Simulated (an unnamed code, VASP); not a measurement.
# Cu2O (Cuprite): VASP beside the unnamed code, part 2 of 2

Wanted: the spread between two codes on one cell, functional and k mesh.  The cell comes out of the VASP series on this material, whose earlier steps may have relaxed, scaled or displaced it; both programs get it as it stands.

VASP 6.6.1 and the unnamed code.

So far. Step 4 (Comparison): The walks stopped with -0.02 GPa left in the unnamed code and -0.04 GPa in VASP; each walk ends within a tolerance, so the volume difference is uncertain by about these residues over the bulk modulus, most in soft cells.

## (5) VASP: zone-centre phonons, PBE

Level of this step: PBE, no spin polarisation; plane waves and PAW (Cu, O) (VASP).

Second derivatives magnify differences that forces hide, and they need a tight electronic threshold.

Input file INCAR:

```
SYSTEM = Cu2O
PREC = Accurate
ENCUT = 520
EDIFF = 1E-08
NELM = 100
ISMEAR = 0
SIGMA = 0.05
LREAL = .FALSE.
ALGO = Normal
GGA = PE
NBANDS = 34
LASPH = .TRUE.
LORBIT = 11
LWAVE = .FALSE.
LCHARG = .FALSE.
KPAR = 4
IBRION = 8
ISIF = 2
```

Input file POSCAR:

```
Cu2O
1.0
    4.3078385414      0.0000000000      0.0000000000
    0.0000000000      4.3078385414      0.0000000000
    0.0000000000      0.0000000000      4.3078385414
Cu O
4 2
Direct
    0.2500000000      0.2500000000      0.2500000000
    0.2500000000      0.7500000000      0.7500000000
    0.7500000000      0.7500000000      0.2500000000
    0.7500000000      0.2500000000      0.7500000000
    0.0000000000      0.0000000000      0.0000000000
    0.5000000000      0.5000000000      0.5000000000
```

Input file KPOINTS:

```
Automatic mesh
0
Gamma
5 5 5
0 0 0
```

The projector-augmented-wave data sets are Cu and O (PBE family, release 64).

The run is started by

```sh
mpirun -np 4 vasp_std
```

Numbers of over 12 decimals in the logs are rounded to 6 here.

Output:

```text
[... set-up lines as in an earlier step ...]
 entering main loop
       N       E                     dE             d eps       ncg     rms          rms(c)
[... 13 cycles as in an earlier step ...]
DAV:  14    -0.272866902729E+02    0.88210E-06   -0.10321E-05   802   0.686E-02    0.264E-03
DAV:  15    -0.272866902272E+02    0.45617E-07   -0.16514E-06   982   0.199E-02    0.156E-03
DAV:  16    -0.272866902045E+02    0.22742E-07   -0.23571E-07   952   0.528E-03    0.252E-04
DAV:  17    -0.272866902282E+02   -0.23734E-07   -0.89036E-09   448   0.116E-03    0.198E-04
DAV:  18    -0.272866902371E+02   -0.88658E-08   -0.86639E-09   394   0.159E-03
   1 F= -.27286690E+02 E0= -.27286690E+02  d E =-.928692E-12
 Linear response reoptimize wavefunctions to high precision
DAV:   1    -0.272866902381E+02   -0.10159E-08   -0.19371E-09   400   0.467E-04
DAV:   2    -0.272866902381E+02    0.10004E-10   -0.84635E-10   394   0.299E-04
 Linear response DOF=           2
 Linear response progress:
  Degree of freedom:   1/  2
       N       E                     dE             d eps       ncg     rms          rms(c)
[...]
RMM:  15    -0.243727450816E+00    0.14915E-07    0.10602E-08  4387   0.150E-04    0.508E-06
RMM:  16    -0.243727416294E+00    0.34522E-07   -0.14392E-08  5035   0.147E-04    0.911E-07
RMM:  17    -0.243727420549E+00   -0.42546E-08    0.16470E-09  5170   0.142E-04    0.115E-06
 first order change of Fermi-energy  -0.12011E-03
 force on displaced ion       1 direction 1 :  -8.771  -7.139  -7.139
 Linear response progress:
  Degree of freedom:   2/  2
       N       E                     dE             d eps       ncg     rms          rms(c)
RMM:   1    -0.370818731622E+00   -0.37082E+00    0.49426E-01  3929   0.468E+00
RMM:   2    -0.364341232291E+00    0.64775E-02   -0.20495E-02  2100   0.168E+00    0.142E-01
RMM:   3    -0.366469562336E+00   -0.21283E-02   -0.83347E-03  2519   0.586E-01    0.747E-02
RMM:   4    -0.367012586926E+00   -0.54302E-03   -0.10021E-03  2264   0.332E-01    0.835E-02
[...]
RMM:  16    -0.367794070596E+00    0.48828E-07   -0.52263E-08  3382   0.204E-04    0.318E-06
RMM:  17    -0.367794112597E+00   -0.42001E-07   -0.45357E-08  3393   0.198E-04    0.361E-07
RMM:  18    -0.367794115531E+00   -0.29342E-08   -0.47033E-08  3582   0.195E-04    0.410E-07
 first order change of Fermi-energy   0.67163E-04
 force on displaced ion       5 direction 1 : -15.792  -0.000  -0.000
 Linear response finished
```

From OUTCAR (step 5):

```text
  Total        0.0165791      0.0165791      0.0165791     -0.0000000     -0.0000000      0.0000000
  in kB        0.3322719      0.3322719      0.3322719     -0.0000000     -0.0000000      0.0000000
  external PRESSURE =       0.3322719 kB  Pullay stress =       0.0000000 kB

 POSITION                                       TOTAL-FORCE (eV/Angst)
 -----------------------------------------------------------------------------------
      1.07696      1.07696      1.07696         0.000000     -0.000000     -0.000000
      1.07696      3.23088      3.23088        -0.000000     -0.000000      0.000000
      3.23088      3.23088      1.07696         0.000000      0.000000      0.000000
      3.23088      1.07696      3.23088        -0.000000      0.000000      0.000000
      0.00000      0.00000      0.00000         0.000000     -0.000000     -0.000000
      2.15392      2.15392      2.15392         0.000000     -0.000000     -0.000000
 -----------------------------------------------------------------------------------
    total drift:                               -0.000000      0.000000      0.000000

[... 2 parts as in an earlier step ...]
```

## (6) the unnamed code: zone-centre phonons, PBE

The same cell, functional and mesh now go to the unnamed code, which takes its cutoff from its data sets.

The cell comes out of the VASP series on this material, whose earlier steps may have relaxed, scaled or displaced it; both programs get it as it stands.

Input file input.yaml:

```yaml
crystal:
  lattice:
    - [4.3078385414, 0.0, 0.0]
    - [0.0, 4.3078385414, 0.0]
    - [0.0, 0.0, 4.3078385414]
  atoms:
    - { symbol: Cu, position: [0.25, 0.25, 0.25] }
    - { symbol: Cu, position: [0.25, 0.75, 0.75] }
    - { symbol: Cu, position: [0.75, 0.75, 0.25] }
    - { symbol: Cu, position: [0.75, 0.25, 0.75] }
    - { symbol: O, position: [0.0, 0.0, 0.0] }
    - { symbol: O, position: [0.5, 0.5, 0.5] }
hamiltonian:
  xc: pbe
  pseudopotentials: { kind: paw }
kpoints:
  mp_grid: { grid: [5, 5, 5] }
scf:
  occupations: { method: fixed }
phonons:
  method: dfpt
  qpoints: [[0, 0, 0]]
```

The run is started by

```sh
dft run input.yaml --threads 4 --pin off --max-ram 9216MiB --backend cpu --events-out ev --progress --plain --runs-dir out
```

Output:

```text
[...]
Crystal: 6 atoms, lattice volume = 79.943 Å³
Basis set: ecut = 420 eV, 1551 PW (Γ), exchange–correlation on 60×60×60 points (8 copies of the dense FFT grid, shifted against one another)
Bands: 53, of which v1, the nominal top of the filled ones, is band 44 counted from 1 (43 counted from 0)
Symmetry: 48 space group operations
k-points: 39 of 125 (irreducible under 2 space group operations, time reversal used)
[...]
non-analytic LO–TO correction: not included (Born effective charges unavailable; polar crystals: no LO–TO splitting at Γ)
--- Phonons (arbitrary-q DFPT): 1 explicit q-point ---
  q = [0, 0, 0] (of the zone-centre solve; hermiticity 4.77e-7, symmetrization 1.22e-7): -0.00 0.00 0.00 71.68 71.68 71.68 85.53 85.53 146.32 146.32 146.32 332.72 490.64 490.64 490.64 601.16 601.16 601.16
  sum rule: each row above includes the acoustic sum rule's correction from the zone centre's row sums; it moved no ω² by more than (0.30 cm⁻¹)²
[key lines of the parts left out:]
SCF converged after 11 iterations
Free energy (F): -27632.987638 eV
Fermi energy:    10.424315 eV
```

Run time: 18 s. Hardware: 4 threads of Arm Neoverse V1, shared host; peak memory 0.83 GiB; 67 s of CPU time.

## (7) Side by side

Both answers:

```csv
quantity,unnamed code,VASP,difference
mode 4 to 6 (cm⁻¹),71.7,69.1,+3.74 %
mode 7 to 8 (cm⁻¹),85.5,83.3,+2.68 %
mode 9 to 11 (cm⁻¹),146.3,143.9,+1.65 %
mode 12 (cm⁻¹),332.7,338.3,-1.66 %
mode 13 to 15 (cm⁻¹),490.6,497.0,-1.29 %
mode 16 to 18 (cm⁻¹),601.2,609.6,-1.38 %
```

## (8) Outcome

```json
{"difference in volume (relaxation of cell and atoms, PBE)": "-0.61 %", "difference in mode 4 to 6 (zone-centre phonons, PBE)": "3.7 %"}
```

The difference in mode 4 to 6 is 3.7 % (zone-centre phonons, PBE), beyond the 3 % picked in this series as the mark of a large difference. 1 further run on this material is not shown. Differences of this kind measure data sets and numerical settings, not the functional's error against experiment.

[Lines on the potential files, build, host, timing and source positions are cut from VASP's logs without a mark.]

[Logs are printed without paths, hosts, clocks, repeated set-up lines and the standing remarks that a program may print on its own settings, such as how far it seeks lower states.]

[Hosts, paths, dates, database ids (printed as entryN), source tags and the programs' standing remarks are cut or masked in the printed files.]
